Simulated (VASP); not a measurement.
**Sn: structure and properties in VASP**

Aim: relax Sn with optB86b-vdW, compute its properties on that cell and hold them against experiment. The steps: full relaxation (optB86b-vdW), second relaxation, single point with fields (optB86b-vdW), band structure (optB86b-vdW), total and projected DOS (optB86b-vdW), core-level energies (optB86b-vdW), independent-particle dielectric function (optB86b-vdW) and zone-centre phonons (optB86b-vdW). The start is a cell from a database of measured crystal structures.

Main program and level: VASP 6.6.1; optB86b-vdW; plane waves and PAW (Sn_d).

Experimental background.

“Unusual Valence State in the Antiperovskites Sr3SnO and Sr3PbO Revealed by X-ray Photoelectron Spectroscopy” (2019, arxiv:1909.12270) quotes from earlier work for Sn, diamond structure (literature experimental value): lattice constant a (cubic lattice constant) 6.489 Å [Cited experimental value used as DFT input; measurement temperature not given].

Most raw output is cut from this account.

The database entry behind the starting cell differs from later determinations by our own check (about 0.3 % short, nanocrystals), so it need not match the best structure at ambient conditions.

### 1. The starting structure

Before any relaxation, the start is as follows. Symmetry: Fd-3m, No. 227, cubic system. The conventional cell has a = 6.467 Å, b = 6.467 Å, c = 6.467 Å, α = 90.00°, β = 90.00°, γ = 90.00°. Nearest to Sn lie 4 Sn at 2.80 Å.

As a file:

```xyz
2
Lattice="0.0000 3.2333 3.2333 3.2333 0.0000 3.2333 3.2333 3.2333 0.0000" Properties=species:S:1:pos:R:3 pbc="T T T"
Sn    0.0000    0.0000    0.0000
Sn    1.6167    1.6167    1.6167
```

### 2. Full relaxation (optB86b-vdW)

Properties are meant for the cell that this level of theory prefers, so cell and atoms are relaxed first (ISIF = 3) until forces and stress are small; EDIFFG sets the threshold. optB86b-vdW pairs nonlocal correlation with a less repulsive exchange of B86b form. LUSE_VDW switches on a nonlocal correlation term for dispersion.

The input, INCAR:

```
SYSTEM = Sn
PREC = Accurate
ENCUT = 400
EDIFF = 1E-06
NELM = 100
ISMEAR = 1
SIGMA = 0.2
LREAL = .FALSE.
ALGO = Normal
GGA = MK
AGGAC = 0
LUSE_VDW = .TRUE.
PARAM1 = 0.1234
PARAM2 = 1
LASPH = .TRUE.
NBANDS = 20
LORBIT = 11
LWAVE = .FALSE.
LCHARG = .FALSE.
KPAR = 2
IBRION = 2
NSW = 60
ISIF = 3
EDIFFG = -0.01
```

The input, POSCAR:

```
Sn
1.0
    0.0000000000      3.2333428000      3.2333428000
    3.2333428000      0.0000000000      3.2333428000
    3.2333428000      3.2333428000      0.0000000000
Sn
2
Direct
    0.0000000000      0.0000000000      0.0000000000
    0.2500000000      0.2500000000      0.2500000000
```

The input, KPOINTS:

```
Automatic mesh
0
Gamma
5 5 5
0 0 0
```

The projector-augmented-wave data sets are Sn_d (PBE family, release 64).

The run is started by

```console
$ mpirun -np 2 vasp_std
```

Run time: 94 s. Hardware: 2 MPI ranks of Intel Xeon Platinum 8488C (Sapphire Rapids), shared host; peak memory 0.67 GiB.

The k-mesh is coarse for a metal. The PAW data sets were made with PBE, which is usual practice but a small mismatch for other functionals. The run keeps the 48 symmetry operations of its start, so it cannot find a distortion of lower symmetry.

Step by step:

```
step  energy less that of the first step (eV)  largest force (eV/Å)  pressure (GPa)  volume (Å³)
   1                                   0.0000                0.0000            2.72        67.61
   2                                  -0.0270                0.0000           -0.93        73.38
   3                                  -0.0324                0.0000            0.01        71.62
```

```
conventional cell, symmetrised  before  after  change
                         a (Å)   6.467  6.592  +1.9 %
                         b (Å)   6.467  6.592  +1.9 %
                         c (Å)   6.467  6.592  +1.9 %
              volume (Å³/atom)   33.80  35.81  +5.9 %
```

Final coordinates:

```cif
data_structure
_symmetry_space_group_name_H-M 'P 1'
_symmetry_Int_Tables_number 1
_cell_length_a 4.6613
_cell_length_b 4.6613
_cell_length_c 4.6613
_cell_angle_alpha 60.000
_cell_angle_beta 60.000
_cell_angle_gamma 60.000
_cell_volume 71.62
loop_
_atom_site_label
_atom_site_type_symbol
_atom_site_fract_x
_atom_site_fract_y
_atom_site_fract_z
_atom_site_occupancy
Sn1 Sn 0.00000 0.00000 0.00000 1
Sn2 Sn 0.25000 0.25000 0.25000 1
```

This step gave:

| Quantity | Value |
| --- | --- |
| electrons | 28 |
| bands | 20 |
| irreducible k-points | 10 |
| symmetry operations | 48 |
| free energy (TOTEN) | -1.272 eV |
| energy at zero smearing | -1.273 eV |
| Fermi energy | 4.899 eV |
| pressure | 0.007357 GPa |
| metallic | yes |
| SCF cycles over all ionic steps | 28 |

It ends with forces that vanish by symmetry and a pressure of 0.01 GPa. The volume lies +5.9 % from that of the database's start.

### 3. Second relaxation

The basis stayed that of the start cell while the cell moved. A rerun from the cell reached resets it; the error of the finite cutoff stays.

INCAR is that of step 2.

The input, POSCAR:

```
Sn
1.0
    0.0000000000      3.2960617611      3.2960617611
    3.2960617611      0.0000000000      3.2960617611
    3.2960617611      3.2960617611      0.0000000000
Sn
2
Direct
    0.0000000000      0.0000000000      0.0000000000
    0.2500000000      0.2500000000      0.2500000000
```

KPOINTS is that of step 2.

The run is started by

```console
$ mpirun -np 2 vasp_std
```

The job ended after 56 s (2 MPI ranks; peak memory 0.67 GiB; 1.7 min of CPU time).

Little changed from the start: no atom moved by 0.005 Å and no cell edge by 0.1 %.

Numbers from this step:

```
free energy (TOTEN)             : -1.274 eV
energy at zero smearing         : -1.275 eV
Fermi energy                    : 4.878 eV
pressure                        : -0.01059 GPa
SCF cycles over all ionic steps : 18
```

It ends with forces that vanish by symmetry and a pressure of -0.01 GPa.

### 4. Single point with fields (optB86b-vdW)

A single point on the relaxed cell gives a clean self-consistent state, with density, ELF and potential written out.

INCAR, as its differences from that of step 3:

```diff
@@ -18,7 +18,5 @@
 LWAVE = .FALSE.
-LCHARG = .FALSE.
-KPAR = 2
-IBRION = 2
-NSW = 60
-ISIF = 3
-EDIFFG = -0.01
+LCHARG = .TRUE.
+ISIF = 2
+LELF = .TRUE.
+LVHAR = .TRUE.
```

The input, POSCAR:

```
Sn
1.0
    0.0000000000      3.2979293446      3.2979293446
    3.2979293446      0.0000000000      3.2979293446
    3.2979293446      3.2979293446      0.0000000000
Sn
2
Direct
    0.0000000000      0.0000000000      0.0000000000
    0.2500000000      0.2500000000      0.2500000000
```

KPOINTS is that of step 3.

The run is started by

```console
$ mpirun -np 2 vasp_std
```

It took 19 s on 2 MPI ranks; peak memory 0.51 GiB.

This step gave:

| Quantity | Value |
| --- | --- |
| SCF cycles | 12 |
| pressure | -0.01613 GPa |

Valence electrons inside each PAW sphere by angular momentum. Sphere charges, by row:

```
atom  s (e)  p (e)  d (e)  tot (e)
 Sn1  1.165  1.174  9.963     12.3
 Sn2  1.165  1.174  9.963     12.3
```

Valence density in the ac plane of a cell with a along [110], b along [-110] and c along [001] of the cube at fractional y = 0.000, with atoms of Sn within 0.2 Å of it. It is the smooth field of the valence electrons, not physical close to the nuclei.

Ten steps, logarithmic in the rise over the least value, from '_' (0 e/Å³) to '@' (11 e/Å³), each cell a mean:
```
________..........________________..........________
______..::------::..____________..::------::..______
____....--++##**==::..________....--++##**==::..____
____..::++%%@@@@**--....______..::++%%@@@@**--....__
....::--++%%@@@@##==::........::--++%%@@@@##==::....
::::::--==##%%%%**--::::::::::::--==##%%%%**--::::::
++==------==++++--------++++==------==++++--------++
%%##==--::::::::::::--**%%%%##==--::::::::::::--**%%
@@%%++--::........::==##@@@@%%++--::........::==##@@
@@%%++::..______..::--##@@@@%%++::..______..::--##@@
##**--....________..::==**##**--....________..::==**
----::..____________..::------::..____________..::--
::....________________....::....________________....
..________________________..________________________
____________________________________________________
____________________________________________________
____________________________________________________
____________________________________________________
```
Columns run along a (9.3 Å), rows up along c (6.6 Å), edges of the conventional cell, whose origin can differ from the input's. Atoms in or near the plane, at fractional coordinates: Sn at (0.00, 0.50), Sn at (0.50, 0.50), Sn at (0.25, 0.75), Sn at (0.75, 0.75).

ELF in the ac plane of a cell with a along [110], b along [-110] and c along [001] of the cube at fractional y = 0.000, with atoms of Sn within 0.2 Å of it. It is the smooth field of the valence electrons, not physical close to the nuclei.

Values, 10 rows by 16 columns, each cell a mean:
```
0.02 0.12 0.31 0.38 0.39 0.34 0.17 0.04 0.02 0.12 0.31 0.38 0.39 0.34 0.17 0.04
0.12 0.29 0.39 0.31 0.27 0.38 0.33 0.15 0.12 0.29 0.39 0.31 0.27 0.38 0.33 0.15
0.38 0.49 0.42 0.17 0.15 0.37 0.49 0.41 0.38 0.49 0.42 0.17 0.15 0.37 0.49 0.41
0.40 0.52 0.54 0.38 0.35 0.50 0.56 0.42 0.40 0.52 0.54 0.38 0.35 0.50 0.56 0.42
0.18 0.39 0.53 0.44 0.40 0.53 0.45 0.20 0.18 0.39 0.53 0.44 0.40 0.53 0.45 0.20
0.19 0.38 0.37 0.21 0.17 0.34 0.39 0.24 0.19 0.38 0.37 0.21 0.17 0.34 0.39 0.24
0.40 0.37 0.22 0.05 0.03 0.16 0.34 0.40 0.40 0.37 0.22 0.05 0.03 0.16 0.34 0.40
0.27 0.18 0.05 0.01 0.01 0.04 0.14 0.25 0.27 0.18 0.05 0.01 0.01 0.04 0.14 0.25
0.05 0.03 0.02 0.03 0.03 0.02 0.02 0.04 0.05 0.03 0.02 0.03 0.03 0.02 0.02 0.04
0.01 0.02 0.09 0.18 0.20 0.12 0.04 0.01 0.01 0.02 0.09 0.18 0.20 0.12 0.04 0.01
```
Columns run along a (9.3 Å), rows up along c (6.6 Å), edges of the conventional cell, whose origin can differ from the input's. Atoms in or near the plane, at fractional coordinates: Sn at (0.00, 0.50), Sn at (0.50, 0.50), Sn at (0.25, 0.75), Sn at (0.75, 0.75).

Electrostatic potential energy in the ac plane of a cell with a along [110], b along [-110] and c along [001] of the cube at fractional y = 0.000, with atoms of Sn within 0.2 Å of it. With pseudopotentials it is smooth inside the atoms' cores, unlike the true potential.

Values in eV, 10 rows by 16 columns, each cell a mean:
```
  4   3   1  -3  -4   0   3   4   4   3   1  -3  -4   0   3   4
  3   2 -11 -54 -63 -21   0   3   3   2 -11 -54 -63 -21   0   3
  1   0 -23 -85 -93 -41  -1   1   1   0 -23 -85 -93 -41  -1   1
-26  -7  -7 -37 -44 -13  -4 -21 -26  -7  -7 -37 -44 -13  -4 -21
-88 -37  -1   0   0  -1 -20 -80 -88 -37  -1   0   0  -1 -20 -80
-79 -30   0   3   3   1 -16 -69 -79 -30   0   3   3   1 -16 -69
-13  -2   2   4   4   3   0 -10 -13  -2   2   4   4   3   0 -10
  2   3   4   4   4   4   3   2   2   3   4   4   4   4   3   2
  4   4   4   4   4   4   4   4   4   4   4   4   4   4   4   4
  4   4   3   3   3   3   4   4   4   4   3   3   3   3   4   4
```
Columns run along a (9.3 Å; values clipped at the 3rd and 97th percentile), rows up along c (6.6 Å), edges of the conventional cell, whose origin can differ from the input's. Atoms in or near the plane, at fractional coordinates: Sn at (0.00, 0.50), Sn at (0.50, 0.50), Sn at (0.25, 0.75), Sn at (0.75, 0.75).

In this run the pressure is -0.02 GPa, small enough to go on.

### 5. Band structure (optB86b-vdW)

Levels along the symmetry lines show where the bands peak and cross; KPOINTS_OPT computes them in the converged potential.

INCAR, as its differences from that of step 4:

```diff
@@ -15,8 +15,6 @@
 LASPH = .TRUE.
-NBANDS = 20
+NBANDS = 26
 LORBIT = 11
 LWAVE = .FALSE.
-LCHARG = .TRUE.
-ISIF = 2
-LELF = .TRUE.
-LVHAR = .TRUE.
+LCHARG = .FALSE.
+KPAR = 2
```

POSCAR is that of step 4.

KPOINTS is that of step 4.

The input, KPOINTS_OPT:

```
Line mode
16
Line-mode
Reciprocal
  0.00000000   0.00000000   0.00000000 GAMMA
  0.50000000   0.00000000   0.50000000 X

  0.50000000   0.00000000   0.50000000 X
  0.50000000   0.25000000   0.75000000 W

  0.50000000   0.25000000   0.75000000 W
  0.37500000   0.37500000   0.75000000 K

  0.37500000   0.37500000   0.75000000 K
  0.00000000   0.00000000   0.00000000 GAMMA

  0.00000000   0.00000000   0.00000000 GAMMA
  0.50000000   0.50000000   0.50000000 L

  0.50000000   0.50000000   0.50000000 L
  0.62500000   0.25000000   0.62500000 U

  0.62500000   0.25000000   0.62500000 U
  0.50000000   0.25000000   0.75000000 W

  0.50000000   0.25000000   0.75000000 W
  0.50000000   0.50000000   0.50000000 L

  0.50000000   0.50000000   0.50000000 L
  0.37500000   0.37500000   0.75000000 K

  0.62500000   0.25000000   0.62500000 U
  0.50000000   0.00000000   0.50000000 X
```

The run is started by

```console
$ mpirun -np 2 vasp_std
```

The job ended after 79 s (2 MPI ranks; peak memory 0.69 GiB; 2.3 min of CPU time).

Spin-orbit coupling is off here; with elements this heavy it splits and shifts levels by tenths of an eV or more.

This step gave:

```
bands    : 26
pressure : -0.01824 GPa
```

The electronic bands at the labelled points (eV, zero at the Fermi level; # counts the bands kept):

```
          point      #1     #2     #3     #4    #5    #6    #7    #8
              Γ  -10.15  -0.91   0.26   0.26  0.26  2.29  2.29  2.29
0.47 of the way   -9.48  -3.81  -1.22  -1.22  1.24  2.20  4.58  4.58
              X   -7.22  -7.22  -2.14  -2.14  1.01  1.01  7.53  7.53
0.47 of the way   -7.19  -7.19  -2.41  -2.41  1.76  1.76  6.25  6.25
              W   -7.17  -7.17  -2.68  -2.68  3.40  3.40  4.18  4.18
0.53 of the way   -7.51  -6.83  -2.92  -2.16  1.95  3.47  5.08  5.09
              K   -7.61  -6.75  -2.99  -1.80  1.26  3.43  5.68  5.96
0.47 of the way   -9.21  -4.57  -2.12  -0.55  1.50  3.40  3.61  4.28
              Γ  -10.15  -0.91   0.26   0.26  0.26  2.29  2.29  2.29
0.53 of the way   -9.52  -4.08  -0.50  -0.50  0.33  3.20  3.20  4.68
              L   -8.62  -5.98  -0.88  -0.88  0.02  3.36  3.36  5.82
0.47 of the way   -8.37  -6.08  -2.37  -1.24  1.37  3.37  4.19  5.79
              U   -7.61  -6.75  -2.99  -1.80  1.26  3.43  5.68  5.96
0.53 of the way   -7.48  -6.86  -2.90  -2.24  2.13  3.48  4.94  4.94
              W   -7.17  -7.17  -2.68  -2.68  3.40  3.40  4.18  4.18
0.47 of the way   -8.18  -6.20  -2.69  -1.61  2.00  3.12  4.87  5.42
              L   -8.62  -5.98  -0.88  -0.88  0.02  3.36  3.36  5.82
0.47 of the way   -8.37  -6.08  -2.37  -1.24  1.37  3.37  4.19  5.79
              K   -7.61  -6.75  -2.99  -1.80  1.26  3.43  5.68  5.96
      jump to U   -7.61  -6.75  -2.99  -1.80  1.26  3.43  5.68  5.96
0.53 of the way   -7.29  -7.12  -2.48  -2.07  1.07  1.70  6.84  7.05
              X   -7.22  -7.22  -2.14  -2.14  1.01  1.01  7.53  7.53
```

There is no gap at this level.

### 6. Total and projected DOS (optB86b-vdW)

Here the states are counted by energy and projected on the atoms. The mesh is finer than in the run before.

INCAR, as its differences from that of step 5:

```diff
@@ -5,3 +5,3 @@
 NELM = 100
-ISMEAR = 1
+ISMEAR = -5
 SIGMA = 0.2
@@ -20 +20,2 @@
 KPAR = 2
+NEDOS = 2001
```

POSCAR is that of step 5.

The input, KPOINTS:

```
Automatic mesh
0
Gamma
8 8 8
0 0 0
```

The run is started by

```console
$ mpirun -np 2 vasp_std
```

Run time: 39 s. Hardware: 2 MPI ranks; peak memory 0.7 GiB.

With tetrahedra the forces and stress of a metal are not exact derivatives of the energy.

Numbers from this step:

```
irreducible k-points   : 29
free energy (TOTEN)    : -1.340 eV
Fermi energy           : 5.021 eV
pressure               : -0.2051 GPa
DOS at the Fermi level : 0.03935 states/eV/cell
```

The density of states has structure finer than the step of the table below, so its rows give means over 1 eV, whole bins alone (the curve runs from -12.0 to 7.83 eV). Peaks (eV: height): total -2.1: 2.24, 1.3: 2.35, 3.1: 2.36, 4.2: 2.25; Sn p -3.0: 0.846, -2.1: 1.07, 3.1: 0.749, 5.3: 0.775; Sn s -8.8: 0.826, -6.1: 0.681, 1.3: 0.414; Sn d 3.1: 0.201, 4.2: 0.219, 5.3: 0.161, 7.5: 0.292.

States under -12.0 eV and over 7.8 eV are left out. Table of density of states by energy, zero at the Fermi level; means over each step; values in states/eV/cell:

```
energy (eV)  total     Sn p     Sn s     Sn d
        -11      0        0        0        0
        -10  0.270  0.00432    0.163   6.1e-4
         -9  0.942   0.0342    0.569  0.00628
         -8  0.765   0.0438    0.459  0.00743
         -7  0.410   0.0424    0.234  0.00541
         -6  0.923    0.130    0.482   0.0119
         -5  0.385   0.0618    0.199  0.00620
         -4  0.186   0.0324   0.0972  0.00354
         -3   1.04    0.440   0.0605   0.0121
         -2   1.83    0.886   0.0445   0.0298
         -1   1.11    0.593  0.00900   0.0296
          0  0.167   0.0766   0.0168  0.00638
          1   1.18    0.331    0.225   0.0555
          2   1.37    0.399    0.175   0.0803
          3   1.59    0.524   0.0844    0.128
          4   1.67    0.548   0.0462    0.158
          5   1.40    0.505   0.0443    0.118
          6   1.07    0.299   0.0354    0.108
          7   1.82    0.326   0.0568    0.237
```

The finer mesh and the other smearing move the Fermi level by +0.14 eV from the 5×5×5 run, one measure of the sampling error in the zero of the bands above. Of the states within 0.3 eV of the Fermi level, the largest shares in the PAW spheres are Sn p 47 % and Sn s 9 %. The rest lies in smaller channels or between the spheres.

### 7. Core-level energies (optB86b-vdW)

ICORELEVEL = 1 prints the core eigenvalues in the potential of the ground state.

INCAR, as its differences from that of step 6:

```diff
@@ -5,3 +5,3 @@
 NELM = 100
-ISMEAR = -5
+ISMEAR = 1
 SIGMA = 0.2
@@ -15,3 +15,3 @@
 LASPH = .TRUE.
-NBANDS = 26
+NBANDS = 20
 LORBIT = 11
@@ -20,2 +20,2 @@
 KPAR = 2
-NEDOS = 2001
+ICORELEVEL = 1
```

POSCAR is that of step 6.

The input, KPOINTS:

```
Automatic mesh
0
Gamma
5 5 5
0 0 0
```

The run is started by

```console
$ mpirun -np 2 vasp_std
```

The job ended after 33 s (2 MPI ranks; peak memory 0.67 GiB).

These are scalar-relativistic Kohn-Sham levels of the ground state, with no core hole, so they are not binding energies.

Numbers from this step:

```
bands                : 20
irreducible k-points : 10
free energy (TOTEN)  : -1.274 eV
Fermi energy         : 4.878 eV
pressure             : -0.01613 GPa
```

Kohn-Sham core levels. Core levels, by row:

```
atom  shell  level below the Fermi level (eV)
 Sn1     1s                             29002
 Sn1     2s                              4374
 Sn1     2p                              3926
 Sn1     3s                             840.1
 Sn1     3p                             693.6
 Sn1     3d                             468.4
 Sn1     4s                               129
 Sn1     4p                             84.73
 Sn2     1s                             29002
 Sn2     2s                              4374
 Sn2     2p                              3926
 Sn2     3s                             840.1
 Sn2     3p                             693.6
 Sn2     3d                             468.4
 Sn2     4s                               129
 Sn2     4p                             84.73
```

Atoms of one element give levels within 0.1 eV of each other.

(Part 1 of 2 ends here.)

[Lines on the potential files, build, host, timing and source positions are cut from VASP's logs without a mark.]

[Logs are printed without paths, hosts, clocks, repeated set-up lines and the standing remarks that a program may print on its own settings, such as how far it seeks lower states.]

[Hosts, paths, dates, database ids (printed as entryN), source tags and the programs' standing remarks are cut or masked in the printed files.]

[A measured line is paired with the nearest computed mode of its activity, which favours agreement.]

[In band tables of VASP the shares of atoms and orbitals are scaled to a sum of 1 inside the atoms' spheres.]
